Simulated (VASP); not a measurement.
# BeS: GW band gap, scheme by scheme

BeS, F-43m (no. 216), 2 atoms in the cell. PBE, GW; PAW potentials S_GW, Be_GW (PBE set).

| GW scheme | Iterations | Frequency points | Quasiparticle gap on the mesh (eV) | Gap of the starting point on the mesh (eV) | Quasiparticle gap at the zone centre (eV) | Starting gap at the zone centre (eV) | Correction of the gap between the band edges on the mesh (eV) | Time (s) |
|---|---|---|---|---|---|---|---|---|
| evGW0 low-scaling | 4 | 12 | 4.67 | 3.10 | 7.57 | 5.65 | 1.57 | 258 |
| evGW0 | 4 | 96 | 4.69 | 3.10 | 7.60 | 5.65 | 1.59 | 56 |
| QSGW0 | 4 | 96 | 4.70 | 3.10 | 7.60 | 5.65 | 1.60 | 110 |
| COHSEX | 6 | 1 | 6.03 | 3.10 | 9.01 | 5.65 | 2.93 | 98 |

Limits: the gaps are those between levels on the mesh, so a band edge that lies off it isn't seen; row 4: static COHSEX leaves out the dynamics of the screening and gives gaps that are too wide.

## Input of the first row

INCAR.step1:
```
SYSTEM = BeS
PREC = Accurate
ENCUT = 300
ISMEAR = 0
SIGMA = 0.05
LASPH = .TRUE.
LREAL = .FALSE.
GGA = PE
ALGO = Normal
EDIFF = 1E-8
NELM = 150
LWAVE = .TRUE.
LCHARG = .FALSE.
KPAR = 4
```

INCAR.step2, as INCAR.step1 but for:
```
- ALGO = Normal
- NELM = 150
+ ALGO = Exact
+ NELM = 1
+ ISTART = 1
+ NBANDS = 188
+ LOPTICS = .TRUE.
```

INCAR.step3:
```
SYSTEM = BeS
PREC = Accurate
ENCUT = 300
ISMEAR = 0
SIGMA = 0.05
LASPH = .TRUE.
LREAL = .FALSE.
GGA = PE
ALGO = EVGW0R
NBANDS = 188
NBANDSGW = 14
ENCUTGW = 200
NOMEGA = 12
PRECFOCK = Fast
ISTART = 1
LWAVE = .FALSE.
LCHARG = .FALSE.
NELMGW = 4
MAXMEM = 1800
LFOCKSTD = .TRUE.
```

KPOINTS:
```
k-points
0
Gamma
  4 4 4
```

POSCAR:
```
BeS
1.0
    0.0000000000      2.4250000000      2.4250000000
    2.4250000000      0.0000000000      2.4250000000
    2.4250000000      2.4250000000      0.0000000000
S Be
1 1
Direct
    0.7500000000      0.7500000000      0.7500000000
    0.0000000000      0.0000000000      0.0000000000
```

Commands (each step's output is kept before the next begins):
```
cat potpaw_PBE.64/S_GW/POTCAR potpaw_PBE.64/Be_GW/POTCAR > POTCAR
cp INCAR.step1 INCAR
mpirun -np 4 vasp_std > vasp.out
cp INCAR.step2 INCAR
mpirun -np 4 vasp_std > vasp.out
cp INCAR.step3 INCAR
mpirun -np 4 vasp_std > vasp.out
```

Changes of the last row against the first:
```
(step 3)
- ALGO = EVGW0R
- NOMEGA = 12
- NELMGW = 4
- MAXMEM = 1800
- LFOCKSTD = True
+ ALGO = QPGW
+ NOMEGA = 1
+ NELMGW = 6
+ LOPTICS = True
+ LPEAD = True
+ KPAR = 4
```

VASP 6.6.1 took 258 s on 4 cores (Intel Xeon 6975P-C (Granite Rapids)), a shared host.
